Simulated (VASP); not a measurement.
# LiPb (Pm-3m) in VASP: notebook

Runs on LiPb. Level: r2SCAN. Tasks: single point.

Everything below comes from runs of VASP 6.6.1. Logs are shortened: lines on timing, memory, paths and dates and some standing lists are left out, and cuts for length are marked.

### Step 1. The cell of the first run

It takes space group Pm-3m (No. 221, cubic). The conventional cell has a = 3.545 Å, b = 3.545 Å, c = 3.545 Å, α = 90.00°, β = 90.00°, γ = 90.00°. Within 4.0 Å of Li (site symmetry m-3m) lie 8 Pb at 3.07 Å and 6 Li at 3.54 Å. Pb (site symmetry m-3m) has 8 Li at 3.07 Å and 6 Pb at 3.54 Å within 4.0 Å.

### Step 2. Single point, r2SCAN

POSCAR reads:

```
LiPb
1.0
    2.5065709168      1.4471693936      2.0465278848
   -2.5065709168      1.4471693936      2.0465278848
    0.0000000000     -2.8943387872      2.0465278848
Li Pb
1 1
Direct
    0.5000000000      0.5000000000      0.5000000000
    0.0000000000      0.0000000000      0.0000000000
```

INCAR.step1 reads:

```
ALGO = Normal
EDIFF = 1E-4
ENCUT = 520
GGA = PE
ISMEAR = 0
LASPH = T
LCHARG = F
LREAL = F
LWAVE = T
NBANDS = 16
NELM = 100
PREC = Accurate
SIGMA = 0.1
```

INCAR.step2 reads:

```
ALGO = Normal
EDIFF = 1E-6
ENCUT = 520
ISIF = 2
ISMEAR = 0
ISTART = 1
LASPH = T
LCHARG = T
LELF = T
LMIXTAU = T
LREAL = F
LVHAR = T
LWAVE = F
METAGGA = R2SCAN
NBANDS = 16
NELM = 100
PREC = Accurate
SIGMA = 0.1
```

KPOINTS reads:

```
k-points
0
Gamma
  12 12 12
```

Potentials or basis: VASP PAW PBE potentials, release 64 (Li_sv, Pb_d).

The run is started by

```console
> cat potpaw_PBE.64/Li_sv/POTCAR potpaw_PBE.64/Pb_d/POTCAR > POTCAR
> cp INCAR.step1 INCAR
> mpirun -np 1 vasp_std > vasp.out
> cp INCAR.step2 INCAR
> mpirun -np 1 vasp_std > vasp.out
```

OUTCAR:

```text
EDIFF = 1E-6
   ENCUT = 520
   ISIF = 2
   ISMEAR = 0
   ISTART = 1
   LASPH = T
   LREAL = F
   METAGGA = R2SCAN
   NELM = 100
   PREC = Accurate

 ion  position               nearest neighbor table
   1  0.500  0.500  0.500-   2 3.07   2 3.07   2 3.07   2 3.07   2 3.07   2 3.07   2 3.07   2 3.07

   2  0.000  0.000  0.000-   1 3.07   1 3.07   1 3.07   1 3.07   1 3.07   1 3.07   1 3.07   1 3.07

  LATTYP: Found a trigonal (rhomboedric) cell.
 ALAT       =     3.5447811495
 COS(alpha) =    -0.0000256356

  Lattice vectors:

 A1 = (   2.5065709168,   1.4471693936,   2.0465278848)
 A2 = (  -2.5065709168,   1.4471693936,   2.0465278848)
 A3 = (   0.0000000000,  -2.8943387872,   2.0465278848)

Analysis of symmetry for initial positions (statically):
=====================================================================
 Subroutine PRICEL returns:
 Original cell was already a primitive cell.

 Routine SETGRP: Setting up the symmetry group for a
 trigonal (rhombohedral) supercell.

 Subroutine GETGRP returns: Found 12 space group operations
 (whereof 12 operations were pure point group operations)
 out of a pool of 12 trial point group operations.

The static configuration has the point symmetry D_3d.

Analysis of symmetry for dynamics (positions and initial velocities):
=====================================================================
 Subroutine PRICEL returns:
 Original cell was already a primitive cell.

 Routine SETGRP: Setting up the symmetry group for a
 trigonal (rhombohedral) supercell.

 Subroutine GETGRP returns: Found 12 space group operations
 (whereof 12 operations were pure point group operations)
 out of a pool of 12 trial point group operations.

The dynamic configuration has the point symmetry D_3d.

 Subroutine INISYM returns: Found 12 space group operations
 (whereof 12 operations are pure point group operations),
 and found     1 'primitive' translations

----------------------------------------------------------------------------------------

                                     Primitive cell

  volume of cell :      44.5419

  direct lattice vectors                    reciprocal lattice vectors
     2.506570917  1.447169394  2.046527885     0.199475705  0.115167352  0.162877494
    -2.506570917  1.447169394  2.046527885    -0.199475705  0.115167352  0.162877494
     0.000000000 -2.894338787  2.046527885     0.000000000 -0.230334704  0.162877494

  length of vectors
     3.544781150  3.544781150  3.544781150     0.282104863  0.282104863  0.282104863

  position of ions in fractional coordinates (direct lattice)
     0.500000000  0.500000000  0.500000000
     0.000000000  0.000000000  0.000000000

  ion indices of the primitive-cell ions
   primitive index   ion index
                 1           1
                 2           2

----------------------------------------------------------------------------------------

 KPOINTS: k-points

Automatic generation of k-mesh.
 Grid dimensions read from file:
 generate k-points for:   12   12   12

 Generating k-lattice:

  Cartesian coordinates                     Fractional coordinates (reciprocal lattice)
     0.016622975  0.009597279  0.013573125     0.083333333  0.000000000  0.000000000
    -0.016622975  0.009597279  0.013573125     0.000000000  0.083333333  0.000000000
     0.000000000 -0.019194559  0.013573125     0.000000000  0.000000000  0.083333333

  Length of vectors
     0.023508739  0.023508739  0.023508739

  Shift w.r.t. Gamma in fractional coordinates (k-lattice)
     0.000000000  0.000000000  0.000000000

 Subroutine IBZKPT returns following result:
 ===========================================

 Found    189 irreducible k-points:

 Following reciprocal coordinates:
            Coordinates               Weight
  0.000000  0.000000  0.000000      1.000000
  0.083333 -0.000000 -0.000000      6.000000
  0.166667 -0.000000  0.000000      6.000000
  0.250000 -0.000000  0.000000      6.000000
  0.333333 -0.000000  0.000000      6.000000
  0.416667 -0.000000  0.000000      6.000000
[... 16 lines left out ...]
  0.500000  0.166667 -0.000000     12.000000
 -0.416667  0.166667  0.000000     12.000000
 [... further k-points ...]
   k-points           NKPTS =    189   k-points in BZ     NKDIM =    189   number of bands    NBANDS=     16
   number of dos      NEDOS =    301   number of ions     NIONS =      2
   total plane-waves  NPLWV =  21952
   dimension x,y,z NGX =    28 NGY =   28 NGZ =   28
   dimension x,y,z NGXF=    56 NGYF=   56 NGZF=   56
   ions per type =               1   1
   NGX,Y,Z   is equivalent  to a cutoff of  13.13, 13.13, 13.13 a.u.
   NGXF,Y,Z  is equivalent  to a cutoff of  26.26, 26.26, 26.26 a.u.
 SYSTEM =  unknown system
   PREC   = accura    normal or accurate (medium, high low for compatibility)
   ISTART =      1    job   : 0-new  1-cont  2-samecut
   ICHARG =      0    charge: 1-file 2-atom 10-const
   ISPIN  =      1    spin polarized calculation?
   LNONCOLLINEAR =      F non collinear calculations
   LSORBIT =      F    spin-orbit coupling
   LASPH  =      T    aspherical Exc in radial PAW
   ENCUT  =  520.0 eV  38.22 Ry    6.18 a.u.   6.59  6.59  6.59*2*pi/ulx,y,z
   NELM   =    100;   NELMIN=  2; NELMDL=  0     # of ELM steps
   EDIFF  = 0.1E-05   stopping-criterion for ELM
   LREAL  =      F    real-space projection
   EDIFFG = 0.1E-04   stopping-criterion for IOM
   NSW    =      0    number of steps for IOM
   IBRION =     -1    ionic relax: 0-MD 1-quasi-New 2-CG
   NFREE  =      0    steps in history (QN), initial steepest desc. (CG)
   ISIF   =      2    stress and relaxation
   ISYM   =      2    0-nonsym 1-usesym 2-fastsym
   POTIM  = 0.5000    time-step for ionic-motion
   TEBEG  =    0.0;   TEEND  =   0.0 temperature during run
   PSTRESS=    0.0 pullay stress
   NELECT =      17.0000    total number of electrons
   NUPDOWN=      -1.0000    fix difference up-down
   EMIN   =  10.00;   EMAX   =-10.00  energy-range for DOS
   EFERMI =   0.00;   METHOD = LEGACY
   ISMEAR =     0;   SIGMA  =   0.10  broadening in eV -4-tet -1-fermi 0-gaus
   EFERMI_NEDOS =   21; number of points for ismear=-14 and -15
   IALGO  =     38    algorithm
   IMIX   =      4    mixing-type and parameters
     AMIX     =   0.40;   BMIX     =  1.00
     AMIX_MAG =   1.60;   BMIX_MAG =  1.00
  volume/ion in A,a.u.               =      22.27       150.29
  Fermi-wavevector in a.u.,A,eV,Ry     =   1.187504  2.244057 19.186467  1.410166
  Thomas-Fermi vector in A             =   2.323654
   LORBIT       =      0    0 simple, 1 ext, 2 COOP (PROOUT), +10 PAW based schemes
   METAGGA = R2SCAN    functional components
   LHFCALC =     F    Hartree Fock is set to
   AEXX    =    0.0000 exact exchange contribution
   IVDW    =     0    specifies the selected vdW correction
   LEPSILON=     F    determine dielectric tensor
   LRPA    =     F    only Hartree local field effects (RPA)
 non-spin polarized calculation
 Gauss-broadening in eV      SIGMA  =   0.10
  energy-cutoff  :      520.00
  volume of cell :       44.54
 maximum number of plane-waves:      1222
   NGX = 13   NGY = 13   NGZ = 13

 number of electron      17.0000013 magnetization

 Free energy of the ion-electron system (eV)
  ---------------------------------------------------
  ext. energy  EPLUGINS =         0.00000000
  ---------------------------------------------------
  free energy    TOTEN  =       -59.32019335 eV

  energy without entropy =      -59.31711912  energy(sigma->0) =      -59.31865624

 E-fermi :   5.5115     XC(G=0): -10.1631

 val. band max:        5.5015308680   @ k =   0.1667  -0.0000   0.0000
 cond. band min:       5.5791507101   @ k =   0.1667   0.0833   0.0000
 fundamental gap:      0.0776198421
 Fermi energy:         5.5115303452

 k-point     1 :       0.0000    0.0000    0.0000
  band No.  band energies     occupation
      1     -43.0600      2.00000
      2     -12.0186      2.00000
      3     -12.0186      2.00000
      4     -11.7555      2.00000
      5     -11.7555      2.00000
      6     -11.7555      2.00000
[... 8 lines left out ...]
     15      19.3636      0.00000
     16      19.3644      0.00000

 k-point     2 :       0.0833   -0.0000   -0.0000
  band No.  band energies     occupation
      1     -43.0599      2.00000
      2     -12.0175      2.00000
      3     -12.0029      2.00000
      4     -11.7612      2.00000
      5     -11.7612      2.00000
      6     -11.7550      2.00000
[... 8 lines left out ...]
     15      18.8871      0.00000
     16      19.0407      0.00000

 k-point     3 :       0.1667   -0.0000    0.0000
  band No.  band energies     occupation
      1     -43.0597      2.00000
      2     -12.0146      2.00000
      3     -11.9600      2.00000
      4     -11.7768      2.00000
      5     -11.7768      2.00000
      6     -11.7537      2.00000
[... 8 lines left out ...]
     15      17.6834      0.00000
     16      18.3535      0.00000

 k-point     4 :       0.2500   -0.0000    0.0000
  band No.  band energies     occupation
      1     -43.0594      2.00000
      2     -12.0105      2.00000
      3     -11.9018      2.00000
      4     -11.7979      2.00000
      5     -11.7979      2.00000
      6     -11.7518      2.00000
[... 8 lines left out ...]
     15      16.7685      0.00000
     16      18.0038      0.00000
[... 324 lines left out ...]
 k-point    22 :       0.4167    0.1667   -0.0000
  band No.  band energies     occupation
      1     -43.0586      2.00000
      2     -11.9637      2.00000
      3     -11.8616      2.00000
      4     -11.8314      2.00000
      5     -11.7738      2.00000
      6     -11.7689      2.00000
[... 8 lines left out ...]
     15      16.9665      0.00000
     16      18.4434      0.00000

 k-point    23 :       0.5000    0.1667   -0.0000
  band No.  band energies     occupation
      1     -43.0585      2.00000
      2     -11.9624      2.00000
      3     -11.8676      2.00000
      4     -11.8369      2.00000
      5     -11.7683      2.00000
      6     -11.7583      2.00000
[... 8 lines left out ...]
     15      17.5584      0.00000
     16      17.6831      0.00000

 k-point    24 :      -0.4167    0.1667    0.0000
  band No.  band energies     occupation
      1     -43.0586      2.00000
      2     -11.9637      2.00000
      3     -11.8616      2.00000
      4     -11.8314      2.00000
      5     -11.7738      2.00000
      6     -11.7689      2.00000
[... 8 lines left out ...]
     15      16.9661      0.00000
     16      18.4441      0.00000

 [... further k-points ...]
[... 5 lines left out ...]
  --------------------------------------------------------------------------------------
  -------------------------------------------------------------------------------------
  Total       -0.0450268     -0.0450268     -0.0444595      0.0000000     -0.0000000      0.0000000
  in kB       -1.6196204     -1.6196204     -1.5992136      0.0000000     -0.0000000      0.0000000
  external PRESSURE =      -1.6128181 kB  Pullay stress =       0.0000000 kB

 VOLUME and BASIS-vectors are now :
 -----------------------------------------------------------------------------
  energy-cutoff  :      520.00
  volume of cell :       44.54
      direct lattice vectors                 reciprocal lattice vectors
     2.506570917  1.447169394  2.046527885     0.199475705  0.115167352  0.162877494
    -2.506570917  1.447169394  2.046527885    -0.199475705  0.115167352  0.162877494
     0.000000000 -2.894338787  2.046527885     0.000000000 -0.230334704  0.162877494

 POSITION                                       TOTAL-FORCE (eV/Angst)
 -----------------------------------------------------------------------------------
      0.00000      0.00000      3.06979        -0.000000     -0.000000      0.000000
      0.00000      0.00000      0.00000         0.000000      0.000000     -0.000000
 -----------------------------------------------------------------------------------
    total drift:                               -0.000000     -0.000000      0.000000

  FREE ENERGIE OF THE ION-ELECTRON SYSTEM (eV)
  ---------------------------------------------------
  free  energy   TOTEN  =       -59.3201933530 eV

  energy  without entropy=      -59.3171191220  energy(sigma->0) =      -59.31865624
```

It took 9 min on 1 thread of Intel Xeon Platinum 8175M at 2.50GHz (Skylake/Cascade Lake), shared host; peak memory 0.26 GiB.

What came out:

```yaml
Free_energy: -59.3202 eV
Band_gap_on_the_k_mesh: zero (an odd number of electrons rules out a gap without spin polarisation)
```

Levels at points of the mesh, in eV from the Fermi level:
| k point | band 6 | band 7 | band 8 | band 9 | band 10 | band 11 | band 12 | band 13 |
| --- | --- | --- | --- | --- | --- | --- | --- | --- |
| (0.00, 0.00, 0.00) | -17.27 | -11.09 | 2.38 | 2.38 | 2.38 | 6.23 | 6.72 | 6.72 |
| (0.50, 0.00, 0.00) | -17.26 | -9.46 | -4.24 | 4.73 | 4.73 | 6.57 | 7.98 | 7.98 |
| (0.50, 0.50, 0.00) | -17.13 | -7.64 | -3.00 | -3.00 | 2.62 | 6.70 | 9.30 | 9.66 |
| (0.50, 0.50, 0.50) | -17.13 | -5.94 | -0.79 | -0.79 | -0.79 | 2.79 | 2.79 | 2.79 |

Caveat: the cutoff is under 1.25 times the usual one of these potentials, so pressure, stress and relaxed cells hold a basis-set (Pulay) error; the PAW data sets were made with another functional, which shifts forces and pressure a little; spin-orbit coupling is left out, which moves the levels of the heavy elements.

### Step 3. Single point, r2SCAN

POSCAR is that of step 2.

INCAR.step1 reads:

```
ALGO = Normal
EDIFF = 1E-4
ENCUT = 520
GGA = PE
ISMEAR = 0
LASPH = True
LCHARG = False
LREAL = False
LWAVE = True
NBANDS = 16
NELM = 100
PREC = Accurate
SIGMA = 0.15
```

INCAR.step2 reads:

```
ALGO = Normal
EDIFF = 1E-6
ENCUT = 520
ISIF = 2
ISMEAR = 0
ISTART = 1
LASPH = True
LCHARG = False
LMIXTAU = True
LREAL = False
LWAVE = False
METAGGA = R2SCAN
NBANDS = 16
NELM = 100
PREC = Accurate
SIGMA = 0.15
```

KPOINTS reads:

```
k-points
0
Gamma
  10 10 10
```

Potentials or basis: VASP PAW PBE potentials, release 64 (Li_sv, Pb_d).

The run is started by

```console
> cat potpaw_PBE.64/Li_sv/POTCAR potpaw_PBE.64/Pb_d/POTCAR > POTCAR
> cp INCAR.step1 INCAR
> mpirun -np 1 vasp_std > vasp.out
> cp INCAR.step2 INCAR
> mpirun -np 1 vasp_std > vasp.out
```

Run time: 5.7 min. Hardware: 1 thread of Intel Xeon Platinum 8175M at 2.50GHz (Skylake/Cascade Lake), shared host; peak memory 0.21 GiB.

It converged, with:

| Property | Result |
| --- | --- |
| Free energy | -59.3397 eV |
| Band gap on the k mesh | zero (an odd number of electrons rules out a gap without spin polarisation) |

Levels at points of the mesh, in eV from the Fermi level:
| k point | band 4 | band 5 | band 6 | band 7 | band 8 | band 9 | band 10 | band 11 | band 12 | band 13 |
| --- | --- | --- | --- | --- | --- | --- | --- | --- | --- | --- |
| (0.00, 0.00, 0.00) | -17.21 | -17.21 | -17.21 | -11.03 | 2.44 | 2.44 | 2.44 | 6.29 | 6.78 | 6.78 |
| (0.50, 0.00, 0.00) | -17.29 | -17.24 | -17.20 | -9.40 | -4.18 | 4.79 | 4.79 | 6.63 | 8.04 | 8.04 |
| (0.50, 0.50, 0.00) | -17.28 | -17.28 | -17.08 | -7.58 | -2.94 | -2.94 | 2.68 | 6.76 | 9.37 | 9.73 |
| (0.50, 0.50, 0.50) | -17.40 | -17.07 | -17.07 | -5.88 | -0.73 | -0.73 | -0.73 | 2.85 | 2.85 | 2.85 |

Caveat: the cutoff is under 1.25 times the usual one of these potentials, so pressure, stress and relaxed cells hold a basis-set (Pulay) error; the PAW data sets were made with another functional, which shifts forces and pressure a little; spin-orbit coupling is left out, which moves the levels of the heavy elements.
